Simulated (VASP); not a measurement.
# TiAs (P6_3/mmc) in VASP: notebook

The runs below take TiAs through single point, with PBEsol.

All numbers are computed with VASP 6.6.1; they aren't measurements. Logs are shortened: lines on timing, memory, paths and dates and some standing lists are left out, and cuts for length are marked.

## Step 1: The cell of the first run

It takes space group P6_3/mmc (No. 194, hexagonal). The conventional cell has a = 3.697 Å, b = 3.697 Å, c = 6.119 Å, α = 90.00°, β = 90.00°, γ = 120.00°. Within 3.5 Å of Ti (site symmetry -3m) lie 6 As at 2.63 Å and 2 Ti at 3.06 Å. As (site symmetry -6m2) has 6 Ti at 2.63 Å within 3.5 Å.

## Step 2: Single point, PBEsol (18.11 Å³/atom)

File INCAR:

```
PREC     = Accurate       # precision mode
ENCUT    = 520            # plane-wave cutoff, eV
EDIFF    = 1E-6           # SCF threshold, eV
ISMEAR   = 0              # smearing method
SIGMA    = 0.1            # smearing width, eV
LREAL    = False          # projectors in reciprocal space
LASPH    = True           # aspherical terms in the spheres
NELM     = 60             # most SCF steps
ALGO     = Normal         # electronic algorithm
ISIF     = 2              # what is computed and relaxed
LWAVE    = False          # write WAVECAR
LCHARG   = True           # write CHGCAR
GGA      = PS             # functional
LELF     = True           # ELF
LVHAR    = True         
NBANDS   = 25             # bands
```

File KPOINTS:

```
regular mesh
0
Gamma
  12 12 8
```

File POSCAR:

```
TiAs
1.0
    3.6974568846      0.0000000000      0.0000000000
   -1.8487284423      3.2020915915      0.0000000000
    0.0000000000      0.0000000000      6.1194821500
Ti As
2 2
Direct
    0.0000000000      0.0000000000      0.5000000000
    0.0000000000      0.0000000000      0.0000000000
    0.6666666667      0.3333333333      0.7500000000
    0.3333333333      0.6666666667      0.2500000000
```

Potentials or basis: VASP PAW PBE potentials, release 64 (Ti_sv, As).

Run with:

```bash
$ cat potpaw_PBE.64/Ti_sv/POTCAR potpaw_PBE.64/As/POTCAR > POTCAR
$ mpirun -np 1 vasp_std > vasp.out
```

OUTCAR:

```text
PREC = Accurate
   ENCUT = 520
   EDIFF = 1E-6
   ISMEAR = 0
   LREAL = False
   LASPH = True
   NELM = 60
   ISIF = 2
   GGA = PS

 ion  position               nearest neighbor table
   1  0.000  0.000  0.500-   3 2.63   4 2.63   3 2.63   4 2.63   3 2.63   4 2.63
   2  0.000  0.000  0.000-   3 2.63   4 2.63   3 2.63   4 2.63   3 2.63   4 2.63
   3  0.667  0.333  0.750-   1 2.63   2 2.63   1 2.63   2 2.63   1 2.63   2 2.63
   4  0.333  0.667  0.250-   1 2.63   2 2.63   1 2.63   2 2.63   1 2.63   2 2.63

  LATTYP: Found a hexagonal cell.
 ALAT       =     3.6974568846
 C/A-ratio  =     1.6550516587

  Lattice vectors:

 A1 = (   3.6974568846,   0.0000000000,   0.0000000000)
 A2 = (  -1.8487284423,   3.2020915915,   0.0000000000)
 A3 = (   0.0000000000,   0.0000000000,   6.1194821500)

Analysis of symmetry for initial positions (statically):
=====================================================================
 Subroutine PRICEL returns:
 Original cell was already a primitive cell.

 Routine SETGRP: Setting up the symmetry group for a
 hexagonal supercell.

 Subroutine GETGRP returns: Found 24 space group operations
 (whereof 12 operations were pure point group operations)
 out of a pool of 24 trial point group operations.

The static configuration has the point symmetry D_3d.
 The point group associated with its full space group is D_6h.

Analysis of symmetry for dynamics (positions and initial velocities):
=====================================================================
 Subroutine PRICEL returns:
 Original cell was already a primitive cell.

 Routine SETGRP: Setting up the symmetry group for a
 hexagonal supercell.

 Subroutine GETGRP returns: Found 24 space group operations
 (whereof 12 operations were pure point group operations)
 out of a pool of 24 trial point group operations.

The dynamic configuration has the point symmetry D_3d.
 The point group associated with its full space group is D_6h.

 Subroutine INISYM returns: Found 24 space group operations
 (whereof 12 operations are pure point group operations),
 and found     1 'primitive' translations

----------------------------------------------------------------------------------------

                                     Primitive cell

  volume of cell :      72.4522

  direct lattice vectors                    reciprocal lattice vectors
     3.697456885  0.000000000  0.000000000     0.270456162  0.156147938  0.000000000
    -1.848728442  3.202091591  0.000000000     0.000000000  0.312295876  0.000000000
     0.000000000  0.000000000  6.119482150     0.000000000  0.000000000  0.163412520

  length of vectors
     3.697456885  3.697456885  6.119482150     0.312295876  0.312295876  0.163412520

  position of ions in fractional coordinates (direct lattice)
     0.000000000  0.000000000  0.500000000
     0.000000000  0.000000000  0.000000000
     0.666666667  0.333333333  0.750000000
     0.333333333  0.666666667  0.250000000

  ion indices of the primitive-cell ions
   primitive index   ion index
                 1           1
                 2           2
                 3           3
                 4           4

----------------------------------------------------------------------------------------

 KPOINTS: regular mesh

Automatic generation of k-mesh.
 Grid dimensions read from file:
 generate k-points for:   12   12    8

 Generating k-lattice:

  Cartesian coordinates                     Fractional coordinates (reciprocal lattice)
     0.022538014  0.013012328  0.000000000     0.083333333  0.000000000  0.000000000
     0.000000000  0.026024656  0.000000000     0.000000000  0.083333333  0.000000000
     0.000000000  0.000000000  0.020426565     0.000000000  0.000000000  0.125000000

  Length of vectors
     0.026024656  0.026024656  0.020426565

  Shift w.r.t. Gamma in fractional coordinates (k-lattice)
     0.000000000  0.000000000  0.000000000

 Subroutine IBZKPT returns following result:
 ===========================================

 Found     95 irreducible k-points:

 Following reciprocal coordinates:
            Coordinates               Weight
  0.000000  0.000000  0.000000      1.000000
  0.083333  0.000000  0.000000      6.000000
  0.166667  0.000000  0.000000      6.000000
  0.250000 -0.000000  0.000000      6.000000
  0.333333  0.000000  0.000000      6.000000
  0.416667 -0.000000  0.000000      6.000000
[... 16 lines left out ...]
  0.250000 -0.000000  0.125000     12.000000
  0.333333  0.000000  0.125000     12.000000
 [... further k-points ...]
   k-points           NKPTS =     95   k-points in BZ     NKDIM =     95   number of bands    NBANDS=     25
   number of dos      NEDOS =    301   number of ions     NIONS =      4
   total plane-waves  NPLWV =  37632
   dimension x,y,z NGX =    28 NGY =   28 NGZ =   48
   dimension x,y,z NGXF=    56 NGYF=   56 NGZF=   96
   ions per type =               2   2
   NGX,Y,Z   is equivalent  to a cutoff of  12.59, 12.59, 13.04 a.u.
   NGXF,Y,Z  is equivalent  to a cutoff of  25.18, 25.18, 26.08 a.u.
 SYSTEM =  unknown system
   PREC   = accura    normal or accurate (medium, high low for compatibility)
   ISTART =      0    job   : 0-new  1-cont  2-samecut
   ICHARG =      2    charge: 1-file 2-atom 10-const
   ISPIN  =      1    spin polarized calculation?
   LNONCOLLINEAR =      F non collinear calculations
   LSORBIT =      F    spin-orbit coupling
   LASPH  =      T    aspherical Exc in radial PAW
   ENCUT  =  520.0 eV  38.22 Ry    6.18 a.u.   6.87  6.87 11.38*2*pi/ulx,y,z
   NELM   =     60;   NELMIN=  2; NELMDL= -5     # of ELM steps
   EDIFF  = 0.1E-05   stopping-criterion for ELM
   LREAL  =      F    real-space projection
   EDIFFG = 0.1E-04   stopping-criterion for IOM
   NSW    =      0    number of steps for IOM
   IBRION =     -1    ionic relax: 0-MD 1-quasi-New 2-CG
   NFREE  =      0    steps in history (QN), initial steepest desc. (CG)
   ISIF   =      2    stress and relaxation
   ISYM   =      2    0-nonsym 1-usesym 2-fastsym
   POTIM  = 0.5000    time-step for ionic-motion
   TEBEG  =    0.0;   TEEND  =   0.0 temperature during run
   PSTRESS=    0.0 pullay stress
   NELECT =      34.0000    total number of electrons
   NUPDOWN=      -1.0000    fix difference up-down
   EMIN   =  10.00;   EMAX   =-10.00  energy-range for DOS
   EFERMI =   0.00;   METHOD = LEGACY
   ISMEAR =     0;   SIGMA  =   0.10  broadening in eV -4-tet -1-fermi 0-gaus
   EFERMI_NEDOS =   21; number of points for ismear=-14 and -15
   IALGO  =     38    algorithm
   IMIX   =      4    mixing-type and parameters
     AMIX     =   0.40;   BMIX     =  1.00
     AMIX_MAG =   1.60;   BMIX_MAG =  1.00
  volume/ion in A,a.u.               =      18.11       122.23
  Fermi-wavevector in a.u.,A,eV,Ry     =   1.272186  2.404083 22.020448  1.618457
  Thomas-Fermi vector in A             =   2.405078
   LORBIT       =      0    0 simple, 1 ext, 2 COOP (PROOUT), +10 PAW based schemes
   GGA     = PS    functional components
   LHFCALC =     F    Hartree Fock is set to
   AEXX    =    0.0000 exact exchange contribution
   IVDW    =     0    specifies the selected vdW correction
   LEPSILON=     F    determine dielectric tensor
   LRPA    =     F    only Hartree local field effects (RPA)
 non-spin polarized calculation
 Gauss-broadening in eV      SIGMA  =   0.10
  energy-cutoff  :      520.00
  volume of cell :       72.45
 maximum number of plane-waves:      1971
 NGX is ok and might be reduce to    28
   NGX = 13   NGY = 13   NGZ = 23

 number of electron      34.0000016 magnetization

 Free energy of the ion-electron system (eV)
  ---------------------------------------------------
  ext. energy  EPLUGINS =         0.00000000
  ---------------------------------------------------
  free energy    TOTEN  =       -30.66916098 eV

  energy without entropy =      -30.65166212  energy(sigma->0) =      -30.66041155

 E-fermi :   7.2509     XC(G=0): -11.1109

 val. band max:        7.2409606486   @ k =   0.1667   0.0833   0.5000
 cond. band min:       7.2561689072   @ k =   0.0833   0.0000   0.0000
 fundamental gap:      0.0152082586
 Fermi energy:         7.2509243104

 k-point     1 :       0.0000    0.0000    0.0000
  band No.  band energies     occupation
      1     -49.9165      2.00000
      2     -49.8931      2.00000
      3     -26.3258      2.00000
      4     -26.3258      2.00000
      5     -26.3000      2.00000
      6     -26.3000      2.00000
[... 17 lines left out ...]
     24      10.1575      0.00000
     25      11.4920      0.00000

 k-point     2 :       0.0833    0.0000    0.0000
  band No.  band energies     occupation
      1     -49.9162      2.00000
      2     -49.8928      2.00000
      3     -26.3299      2.00000
      4     -26.3267      2.00000
      5     -26.3034      2.00000
      6     -26.3008      2.00000
[... 17 lines left out ...]
     24      10.1427      0.00000
     25      11.2739      0.00000

 k-point     3 :       0.1667    0.0000    0.0000
  band No.  band energies     occupation
      1     -49.9154      2.00000
      2     -49.8921      2.00000
      3     -26.3412      2.00000
      4     -26.3294      2.00000
      5     -26.3128      2.00000
      6     -26.3029      2.00000
[... 17 lines left out ...]
     24      10.1023      0.00000
     25      10.7244      0.00000

 k-point     4 :       0.2500   -0.0000    0.0000
  band No.  band energies     occupation
      1     -49.9143      2.00000
      2     -49.8910      2.00000
      3     -26.3565      2.00000
      4     -26.3331      2.00000
      5     -26.3256      2.00000
      6     -26.3058      2.00000
[... 17 lines left out ...]
     24      10.1574      0.00000
     25      10.6436      0.00000

 k-point     5 :       0.3333    0.0000    0.0000
  band No.  band energies     occupation
      1     -49.9132      2.00000
      2     -49.8900      2.00000
      3     -26.3717      2.00000
      4     -26.3384      2.00000
      5     -26.3367      2.00000
      6     -26.3086      2.00000
[... 17 lines left out ...]
     24       9.8723      0.00000
     25      11.1785      0.00000

 k-point     6 :       0.4167   -0.0000    0.0000
  band No.  band energies     occupation
      1     -49.9124      2.00000
      2     -49.8893      2.00000
      3     -26.3829      2.00000
      4     -26.3477      2.00000
      5     -26.3394      2.00000
      6     -26.3107      2.00000
[... 17 lines left out ...]
     24       9.9329      0.00000
     25      11.2869      0.00000
[... 393 lines left out ...]
 k-point    21 :       0.0833    0.0000    0.1250
  band No.  band energies     occupation
      1     -49.9153      2.00000
      2     -49.8937      2.00000
      3     -26.3289      2.00000
      4     -26.3258      2.00000
      5     -26.3045      2.00000
      6     -26.3018      2.00000
[... 17 lines left out ...]
     24       9.8990      0.00000
     25      11.3659      0.00000

 k-point    22 :       0.1667    0.0000    0.1250
  band No.  band energies     occupation
      1     -49.9145      2.00000
      2     -49.8929      2.00000
      3     -26.3401      2.00000
      4     -26.3284      2.00000
      5     -26.3139      2.00000
      6     -26.3039      2.00000
[... 17 lines left out ...]
     24       9.9133      0.00000
     25      10.7754      0.00000

 k-point    23 :       0.2500   -0.0000    0.1250
  band No.  band energies     occupation
      1     -49.9134      2.00000
      2     -49.8919      2.00000
      3     -26.3553      2.00000
      4     -26.3320      2.00000
      5     -26.3268      2.00000
      6     -26.3068      2.00000
[... 17 lines left out ...]
     24      10.0316      0.00000
     25      10.6493      0.00000

 k-point    24 :       0.3333    0.0000    0.1250
  band No.  band energies     occupation
      1     -49.9123      2.00000
      2     -49.8909      2.00000
      3     -26.3705      2.00000
      4     -26.3397      2.00000
      5     -26.3356      2.00000
      6     -26.3097      2.00000
[... 17 lines left out ...]
     24       9.9380      0.00000
     25      11.1508      0.00000

 [... further k-points ...]

------------------------ aborting loop because EDIFF is reached ----------------------------------------

  FORCE on cell =-STRESS in cart. coord.  units (eV):
  Direction    XX          YY          ZZ          XY          YZ          ZX
  --------------------------------------------------------------------------------------
  -------------------------------------------------------------------------------------
  Total       -2.7980277     -2.7980277     -2.7461882      0.0000000      0.0000000      0.0000000
  in kB      -61.8744080    -61.8744080    -60.7280512      0.0000000      0.0000000      0.0000000
  external PRESSURE =     -61.4922891 kB  Pullay stress =       0.0000000 kB

 VOLUME and BASIS-vectors are now :
 -----------------------------------------------------------------------------
  energy-cutoff  :      520.00
  volume of cell :       72.45
      direct lattice vectors                 reciprocal lattice vectors
     3.697456885  0.000000000  0.000000000     0.270456162  0.156147938  0.000000000
    -1.848728442  3.202091591  0.000000000     0.000000000  0.312295876  0.000000000
     0.000000000  0.000000000  6.119482150     0.000000000  0.000000000  0.163412520

 POSITION                                       TOTAL-FORCE (eV/Angst)
 -----------------------------------------------------------------------------------
      0.00000      0.00000      3.05974        -0.000000      0.000000      0.000000
      0.00000      0.00000      0.00000        -0.000000      0.000000      0.000000
      1.84873      1.06736      4.58961         0.000000      0.000000      0.000000
     -0.00000      2.13473      1.52987        -0.000000      0.000000     -0.000000
 -----------------------------------------------------------------------------------
    total drift:                               -0.000000      0.000000      0.000000

  FREE ENERGIE OF THE ION-ELECTRON SYSTEM (eV)
  ---------------------------------------------------
  free  energy   TOTEN  =       -30.6691609798 eV

  energy  without entropy=      -30.6516621234  energy(sigma->0) =      -30.66041155
```

Run time: 98 s. Hardware: 1 thread of AMD EPYC 9R45 (Zen 5), shared host; peak memory 0.26 GiB.

Results:

```
Free energy            : -30.6692 eV
Pressure               : -6.1 GPa
Band gap on the k mesh : zero (bands 17 and 18 overlap by 0.79 eV)
```

Stress tensor (GPa, compression positive):
```
-6.19  0.00  0.00
 0.00 -6.19  0.00
 0.00  0.00 -6.07
```

Caveat: the cell stands under tension; the PAW data sets were made with another functional, which shifts forces and pressure a little.

(Continued in part 2 of 2.)
